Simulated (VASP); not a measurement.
# ZrHg3 (Pm-3m) in VASP: notebook

The runs below take ZrHg3 through electric field gradients, with PBEsol.

Program: VASP 6.6.1. These are calculated values, not measurements. Logs are shortened: lines on timing, memory, paths and dates and some standing lists are left out, and cuts for length are marked.

**1. The cell of the first run**

The structure is cubic, space group Pm-3m (No. 221). Conventional cell: a = 4.423 Å, b = 4.423 Å, c = 4.423 Å, α = 90.00°, β = 90.00°, γ = 90.00°. Within 4.1 Å of Zr (site symmetry m-3m) lie 12 Hg at 3.13 Å. Within 4.1 Å of Hg (site symmetry 4/mmm) lie 4 Zr at 3.13 Å and 8 Hg at 3.13 Å.

**2. Electric field gradients, PBEsol (21.63 Å³/atom)**

File INCAR:

```
SYSTEM = ZrHg3
  PREC = Accurate
  ENCUT = 520
  EDIFF = 1E-8
  ISMEAR = -1
  SIGMA = 0.05
  LREAL = .FALSE.
  LASPH = .TRUE.
  NELM = 80
  ALGO = Normal
  ISIF = 2
  LWAVE = .FALSE.
  LCHARG = .FALSE.
  GGA = PS
  LEFG = .TRUE.
  NBANDS = 32
```

File KPOINTS:

```
regular mesh
0
G
  8 8 8
  0 0 0
```

File POSCAR:

```
ZrHg3
1.0
    4.4226434296      0.0000000000      0.0000000000
    0.0000000000      4.4226434296      0.0000000000
    0.0000000000      0.0000000000      4.4226434296
Zr Hg
1 3
Direct
    0.0000000000      0.0000000000      0.0000000000
    0.0000000000      0.5000000000      0.5000000000
    0.5000000000      0.0000000000      0.5000000000
    0.5000000000      0.5000000000      0.0000000000
```

Potentials or basis: VASP PAW PBE potentials, release 64 (Zr_sv, Hg).

Command:

```sh
cat potpaw_PBE.64/Zr_sv/POTCAR potpaw_PBE.64/Hg/POTCAR > POTCAR
mpirun -np 1 vasp_std > vasp.out
```

OUTCAR:

```text
SYSTEM = ZrHg3
   PREC = Accurate
   ENCUT = 520
   EDIFF = 1E-8
   ISMEAR = -1
   LREAL = .FALSE.
   LASPH = .TRUE.
   NELM = 80
   ISIF = 2
   GGA = PS

 ion  position               nearest neighbor table
   1  0.000  0.000  0.000-   2 3.13   3 3.13   4 3.13   2 3.13   3 3.13   2 3.13   4 3.13   2 3.13
                             3 3.13   4 3.13   3 3.13   4 3.13
   2  0.000  0.500  0.500-   1 3.13   3 3.13   4 3.13   1 3.13   4 3.13   1 3.13   3 3.13   1 3.13
                             3 3.13   4 3.13   4 3.13   3 3.13
   3  0.500  0.000  0.500-   1 3.13   2 3.13   4 3.13   1 3.13   4 3.13   2 3.13   4 3.13   4 3.13
                             1 3.13   2 3.13   1 3.13   2 3.13
   4  0.500  0.500  0.000-   1 3.13   2 3.13   3 3.13   2 3.13   3 3.13   1 3.13   3 3.13   3 3.13
                             1 3.13   2 3.13   2 3.13   1 3.13

  LATTYP: Found a simple cubic cell.
 ALAT       =     4.4226434296

  Lattice vectors:

 A1 = (   4.4226434296,   0.0000000000,   0.0000000000)
 A2 = (   0.0000000000,   4.4226434296,   0.0000000000)
 A3 = (   0.0000000000,   0.0000000000,   4.4226434296)

Analysis of symmetry for initial positions (statically):
=====================================================================
 Subroutine PRICEL returns:
 Original cell was already a primitive cell.

 Routine SETGRP: Setting up the symmetry group for a
 simple cubic supercell.

 Subroutine GETGRP returns: Found 48 space group operations
 (whereof 48 operations were pure point group operations)
 out of a pool of 48 trial point group operations.

The static configuration has the point symmetry O_h .

Analysis of symmetry for dynamics (positions and initial velocities):
=====================================================================
 Subroutine PRICEL returns:
 Original cell was already a primitive cell.

 Routine SETGRP: Setting up the symmetry group for a
 simple cubic supercell.

 Subroutine GETGRP returns: Found 48 space group operations
 (whereof 48 operations were pure point group operations)
 out of a pool of 48 trial point group operations.

The dynamic configuration has the point symmetry O_h .

 Subroutine INISYM returns: Found 48 space group operations
 (whereof 48 operations are pure point group operations),
 and found     1 'primitive' translations

----------------------------------------------------------------------------------------

                                     Primitive cell

  volume of cell :      86.5059

  direct lattice vectors                    reciprocal lattice vectors
     4.422643430  0.000000000  0.000000000     0.226109117  0.000000000  0.000000000
     0.000000000  4.422643430  0.000000000     0.000000000  0.226109117  0.000000000
     0.000000000  0.000000000  4.422643430     0.000000000  0.000000000  0.226109117

  length of vectors
     4.422643430  4.422643430  4.422643430     0.226109117  0.226109117  0.226109117

  position of ions in fractional coordinates (direct lattice)
     0.000000000  0.000000000  0.000000000
     0.000000000  0.500000000  0.500000000
     0.500000000  0.000000000  0.500000000
     0.500000000  0.500000000  0.000000000

  ion indices of the primitive-cell ions
   primitive index   ion index
                 1           1
                 2           2
                 3           3
                 4           4

----------------------------------------------------------------------------------------

 KPOINTS: regular mesh

Automatic generation of k-mesh.
 Grid dimensions read from file:
 generate k-points for:    8    8    8

 Generating k-lattice:

[... 44 lines left out ...]
   number of dos      NEDOS =    301   number of ions     NIONS =      4
   total plane-waves  NPLWV =  46656
   dimension x,y,z NGX =    36 NGY =   36 NGZ =   36
   dimension x,y,z NGXF=    72 NGYF=   72 NGZF=   72
   ions per type =               1   3
   NGX,Y,Z   is equivalent  to a cutoff of  13.53, 13.53, 13.53 a.u.
   NGXF,Y,Z  is equivalent  to a cutoff of  27.06, 27.06, 27.06 a.u.
 SYSTEM =  ZrHg3
   PREC   = accura    normal or accurate (medium, high low for compatibility)
   ISTART =      0    job   : 0-new  1-cont  2-samecut
   ICHARG =      2    charge: 1-file 2-atom 10-const
   ISPIN  =      1    spin polarized calculation?
   LNONCOLLINEAR =      F non collinear calculations
   LSORBIT =      F    spin-orbit coupling
   LASPH  =      T    aspherical Exc in radial PAW
   ENCUT  =  520.0 eV  38.22 Ry    6.18 a.u.   8.22  8.22  8.22*2*pi/ulx,y,z
   NELM   =     80;   NELMIN=  2; NELMDL= -5     # of ELM steps
   EDIFF  = 0.1E-07   stopping-criterion for ELM
   LREAL  =      F    real-space projection
   EDIFFG = 0.1E-06   stopping-criterion for IOM
   NSW    =      0    number of steps for IOM
   IBRION =     -1    ionic relax: 0-MD 1-quasi-New 2-CG
   NFREE  =      0    steps in history (QN), initial steepest desc. (CG)
   ISIF   =      2    stress and relaxation
   ISYM   =      2    0-nonsym 1-usesym 2-fastsym
   POTIM  = 0.5000    time-step for ionic-motion
   TEBEG  =    0.0;   TEEND  =   0.0 temperature during run
   PSTRESS=    0.0 pullay stress
   NELECT =      48.0000    total number of electrons
   NUPDOWN=      -1.0000    fix difference up-down
   EMIN   =  10.00;   EMAX   =-10.00  energy-range for DOS
   EFERMI =   0.00;   METHOD = LEGACY
   ISMEAR =    -1;   SIGMA  =   0.05  broadening in eV -4-tet -1-fermi 0-gaus
   EFERMI_NEDOS =   21; number of points for ismear=-14 and -15
   IALGO  =     38    algorithm
   IMIX   =      4    mixing-type and parameters
     AMIX     =   0.40;   BMIX     =  1.00
     AMIX_MAG =   1.60;   BMIX_MAG =  1.00
  volume/ion in A,a.u.               =      21.63       145.94
  Fermi-wavevector in a.u.,A,eV,Ry     =   1.345261  2.542175 24.622844  1.809728
  Thomas-Fermi vector in A             =   2.473189
   LORBIT       =      0    0 simple, 1 ext, 2 COOP (PROOUT), +10 PAW based schemes
   GGA     = PS    functional components
   LHFCALC =     F    Hartree Fock is set to
   AEXX    =    0.0000 exact exchange contribution
   IVDW    =     0    specifies the selected vdW correction
   LEPSILON=     F    determine dielectric tensor
   LRPA    =     F    only Hartree local field effects (RPA)
 non-spin polarized calculation
  energy-cutoff  :      520.00
  volume of cell :       86.51
 maximum number of plane-waves:      2360
 NGX is ok and might be reduce to    36
   NGX = 17   NGY = 17   NGZ = 17

 number of electron      47.9999993 magnetization

 Free energy of the ion-electron system (eV)
  ---------------------------------------------------
  ext. energy  EPLUGINS =         0.00000000
  ---------------------------------------------------
  free energy    TOTEN  =       -11.52564823 eV

  energy without entropy =      -11.49223558  energy(sigma->0) =      -11.50894191

 E-fermi :   4.9445     XC(G=0): -11.5712

 val. band max:        4.9375690259   @ k =   0.2500   0.2500   0.2500
 cond. band min:       4.9586429583   @ k =   0.5000   0.3750   0.3750
 fundamental gap:      0.0210739324
 Fermi energy:         4.9445282894

 k-point     1 :       0.0000    0.0000    0.0000
  band No.  band energies     occupation
      1     -44.3786      2.00000
      2     -22.4029      2.00000
      3     -22.4029      2.00000
      4     -22.4029      2.00000
      5      -4.3239      2.00000
      6      -3.2483      2.00000
[... 829 lines left out ...]
     31      10.6297      0.00000
     32      12.2926      0.00000

 [... further k-points ...]

------------------------ aborting loop because EDIFF is reached ----------------------------------------

  FORCE on cell =-STRESS in cart. coord.  units (eV):
  Direction    XX          YY          ZZ          XY          YZ          ZX
  --------------------------------------------------------------------------------------
  -------------------------------------------------------------------------------------
  Total       -1.8356969     -1.8356969     -1.8356969     -0.0000000      0.0000000     -0.0000000
  in kB      -33.9989718    -33.9989718    -33.9989718     -0.0000000      0.0000000     -0.0000000
  external PRESSURE =     -33.9989718 kB  Pullay stress =       0.0000000 kB

 VOLUME and BASIS-vectors are now :
 -----------------------------------------------------------------------------
  energy-cutoff  :      520.00
  volume of cell :       86.51
      direct lattice vectors                 reciprocal lattice vectors
     4.422643430  0.000000000  0.000000000     0.226109117  0.000000000  0.000000000
     0.000000000  4.422643430  0.000000000     0.000000000  0.226109117  0.000000000
     0.000000000  0.000000000  4.422643430     0.000000000  0.000000000  0.226109117

 POSITION                                       TOTAL-FORCE (eV/Angst)
 -----------------------------------------------------------------------------------
      0.00000      0.00000      0.00000         0.000000      0.000000      0.000000
      0.00000      2.21132      2.21132         0.000000      0.000000      0.000000
      2.21132      0.00000      2.21132         0.000000      0.000000      0.000000
      2.21132      2.21132      0.00000         0.000000      0.000000      0.000000
 -----------------------------------------------------------------------------------
    total drift:                                0.000000      0.000000      0.000000

  FREE ENERGIE OF THE ION-ELECTRON SYSTEM (eV)
  ---------------------------------------------------
  free  energy   TOTEN  =       -11.5256482275 eV

  energy  without entropy=      -11.4922355838  energy(sigma->0) =      -11.50894191

 Electric field gradients (V/A^2)
---------------------------------------------------------------------
 ion       V_xx      V_yy      V_zz      V_xy      V_xz      V_yz
---------------------------------------------------------------------
   1       0.000     0.000    -0.000     0.000     0.000     0.000
   2     209.242  -104.621  -104.621    -0.000     0.000    -0.000
   3    -104.621   209.242  -104.621    -0.000    -0.000    -0.000
   4    -104.621  -104.621   209.242    -0.000    -0.000     0.000
---------------------------------------------------------------------

 Electric field gradients after diagonalization (V/A^2)
 (convention: |V_zz| > |V_xx| > |V_yy|)
----------------------------------------------------------------------
 ion       V_xx      V_yy      V_zz     asymmetry (V_yy - V_xx)/ V_zz
----------------------------------------------------------------------
   1       0.000    -0.000     0.000      -1.212
   2    -104.621  -104.621   209.242       0.000
   3    -104.621  -104.621   209.242       0.000
   4    -104.621  -104.621   209.242       0.000
----------------------------------------------------------------------

           NMR quadrupolar parameters

 Cq : quadrupolar parameter    Cq=e*Q*V_zz/h
 eta: asymmetry parameters     (V_yy - V_xx)/ V_zz
 Q  : nuclear electric quadrupole moment in mb (millibarn)
----------------------------------------------------------------------
 ion       Cq(MHz)       eta       Q (mb)
----------------------------------------------------------------------
   1       0.000      -1.212       1.000
   2       0.506       0.000       1.000
   3       0.506       0.000       1.000
   4       0.506       0.000       1.000
----------------------------------------------------------------------
```

It took 90 s on 1 thread of Intel Xeon Platinum 8488C (Sapphire Rapids), shared host; peak memory 0.25 GiB.

Results:

* Free energy: -11.5256 eV
* Pressure: -3.4 GPa
* Band gap on the k mesh: zero (bands 24 and 25 overlap by 1.97 eV)
* Largest electric field gradient by atom: Zr +0.0; Hg +209.2 V/Å²

Electric field gradients, principal values (V/Å²):
| atom | least | middle | greatest (by size) |
| --- | --- | --- | --- |
| 1 Zr | 0.000 | 0.000 | 0.000 |
| 2 Hg | -104.621 | -104.621 | 209.242 |
| 3 Hg | -104.621 | -104.621 | 209.242 |
| 4 Hg | -104.621 | -104.621 | 209.242 |

Caveat: the cell stands under tension; without QUAD_EFG the Cq values of the log hold for a quadrupole moment of 1 mb, not for the nuclei; the PAW data sets were made with another functional, which shifts forces and pressure a little; spin-orbit coupling is left out, which moves the levels of the heavy elements.

**3. Electric field gradients, PBEsol (19.96 Å³/atom)**

This run uses another cell than the first one, of 19.96 Å³/atom.

File INCAR:

```
  PREC = Accurate
  ENCUT = 520
  EDIFF = 1E-8
  ISMEAR = -1
  SIGMA = 0.05
  LREAL = F
  LASPH = T
  NELM = 80
  ALGO = Normal
  ISIF = 2
  LWAVE = F
  LCHARG = F
  GGA = PS
  LEFG = T
  NBANDS = 32
```

File KPOINTS:

```
Automatic mesh
0
Gamma
  8 8 8
```

File POSCAR:

```
ZrHg3
1.0
    4.3062035788      0.0000000000      0.0000000000
    0.0000000000      4.3062035788      0.0000000000
    0.0000000000      0.0000000000      4.3062035788
Zr Hg
1 3
Direct
    0.0000000000      0.0000000000      0.0000000000
    0.0000000000      0.5000000000      0.5000000000
    0.5000000000      0.0000000000      0.5000000000
    0.5000000000      0.5000000000      0.0000000000
```

Potentials or basis: VASP PAW PBE potentials, release 64 (Zr_sv, Hg).

Command:

```sh
cat potpaw_PBE.64/Zr_sv/POTCAR potpaw_PBE.64/Hg/POTCAR > POTCAR
mpirun -np 1 vasp_std > vasp.out
```

OUTCAR:

```text
PREC = Accurate
   ENCUT = 520
   EDIFF = 1E-8
   ISMEAR = -1
   LREAL = F
   LASPH = T
   NELM = 80
   ISIF = 2
   GGA = PS

 ion  position               nearest neighbor table
   1  0.000  0.000  0.000-   2 3.04   3 3.04   4 3.04   2 3.04   3 3.04   2 3.04   4 3.04   2 3.04
                             3 3.04   4 3.04   3 3.04   4 3.04
   2  0.000  0.500  0.500-   1 3.04   3 3.04   4 3.04   1 3.04   4 3.04   1 3.04   3 3.04   1 3.04
                             3 3.04   4 3.04   4 3.04   3 3.04
   3  0.500  0.000  0.500-   1 3.04   2 3.04   4 3.04   1 3.04   4 3.04   2 3.04   4 3.04   4 3.04
                             1 3.04   2 3.04   1 3.04   2 3.04
[... 1076 lines left out ...]
   1       0.000    -0.000     0.000    -0.000    -0.000     0.000
   2     222.426  -111.213  -111.213    -0.000     0.000     0.000
   3    -111.213   222.426  -111.213    -0.000    -0.000     0.000
   4    -111.213  -111.213   222.426     0.000    -0.000     0.000
---------------------------------------------------------------------

 Electric field gradients after diagonalization (V/A^2)
 (convention: |V_zz| > |V_xx| > |V_yy|)
----------------------------------------------------------------------
 ion       V_xx      V_yy      V_zz     asymmetry (V_yy - V_xx)/ V_zz
----------------------------------------------------------------------
   1       0.000    -0.000     0.000      -0.533
   2    -111.213  -111.213   222.426       0.000
   3    -111.213  -111.213   222.426       0.000
   4    -111.213  -111.213   222.426       0.000
----------------------------------------------------------------------

           NMR quadrupolar parameters

 Cq : quadrupolar parameter    Cq=e*Q*V_zz/h
 eta: asymmetry parameters     (V_yy - V_xx)/ V_zz
 Q  : nuclear electric quadrupole moment in mb (millibarn)
----------------------------------------------------------------------
 ion       Cq(MHz)       eta       Q (mb)
----------------------------------------------------------------------
   1       0.000      -0.533       1.000
   2       0.538       0.000       1.000
   3       0.538       0.000       1.000
   4       0.538       0.000       1.000
----------------------------------------------------------------------
```

OSZICAR:

```text
N       E                     dE             d eps       ncg     rms          rms(c)
DAV:   1     0.449574529676E+03    0.44957E+03   -0.25116E+04  2240   0.152E+03
DAV:   2     0.503215404354E+01   -0.44454E+03   -0.42456E+03  2376   0.422E+02
DAV:   3    -0.118794104587E+02   -0.16912E+02   -0.16587E+02  3048   0.852E+01
DAV:   4    -0.123535054550E+02   -0.47409E+00   -0.47318E+00  2984   0.937E+00
DAV:   5    -0.123567425277E+02   -0.32371E-02   -0.32369E-02  2680   0.816E-01    0.147E+01
DAV:   6    -0.116282587909E+02    0.72848E+00   -0.14007E+00  2392   0.990E+00    0.874E+00
DAV:   7    -0.115125699105E+02    0.11569E+00   -0.38832E-01  2704   0.416E+00    0.324E+00
DAV:   8    -0.115039064942E+02    0.86634E-02   -0.36878E-02  2576   0.157E+00    0.268E-01
DAV:   9    -0.115029564246E+02    0.95007E-03   -0.22264E-03  2592   0.312E-01    0.162E-01
DAV:  10    -0.115029621287E+02   -0.57040E-05   -0.34210E-04  2648   0.126E-01    0.786E-02
DAV:  11    -0.115029655793E+02   -0.34506E-05   -0.80204E-05  2496   0.653E-02    0.100E-02
DAV:  12    -0.115029641383E+02    0.14410E-05   -0.63217E-06  2440   0.168E-02    0.683E-03
DAV:  13    -0.115029641573E+02   -0.19021E-07   -0.36093E-07  2904   0.422E-03    0.209E-03
DAV:  14    -0.115029643418E+02   -0.18446E-06   -0.45945E-08  2336   0.135E-03    0.346E-04
DAV:  15    -0.115029643369E+02    0.48885E-08   -0.20738E-09  1472   0.288E-04
   1 F= -.11502964E+02 E0= -.11487337E+02  d E =-.312546E-01
```

Wall time 28 s (1 thread of Intel Xeon 6975P-C (Granite Rapids), shared host); peak memory 0.22 GiB.

What came out:

* Free energy: -11.5030 eV
* Pressure: 5.0 GPa
* Band gap on the k mesh: zero (bands 24 and 25 overlap by 2.17 eV)
* Largest electric field gradient by atom: Zr +0.0; Hg +222.4 V/Å²

Electric field gradients, principal values (V/Å²):
| atom | least | middle | greatest (by size) |
| --- | --- | --- | --- |
| 1 Zr | 0.000 | 0.000 | 0.000 |
| 2 Hg | -111.213 | -111.213 | 222.426 |
| 3 Hg | -111.213 | -111.213 | 222.426 |
| 4 Hg | -111.213 | -111.213 | 222.426 |

Caveat: the cell stands under pressure; without QUAD_EFG the Cq values of the log hold for a quadrupole moment of 1 mb, not for the nuclei; the PAW data sets were made with another functional, which shifts forces and pressure a little; spin-orbit coupling is left out, which moves the levels of the heavy elements.

[end of part 1 of 2]

The gap in the log of VASP goes by the Fermi energy; the results here count the filled bands.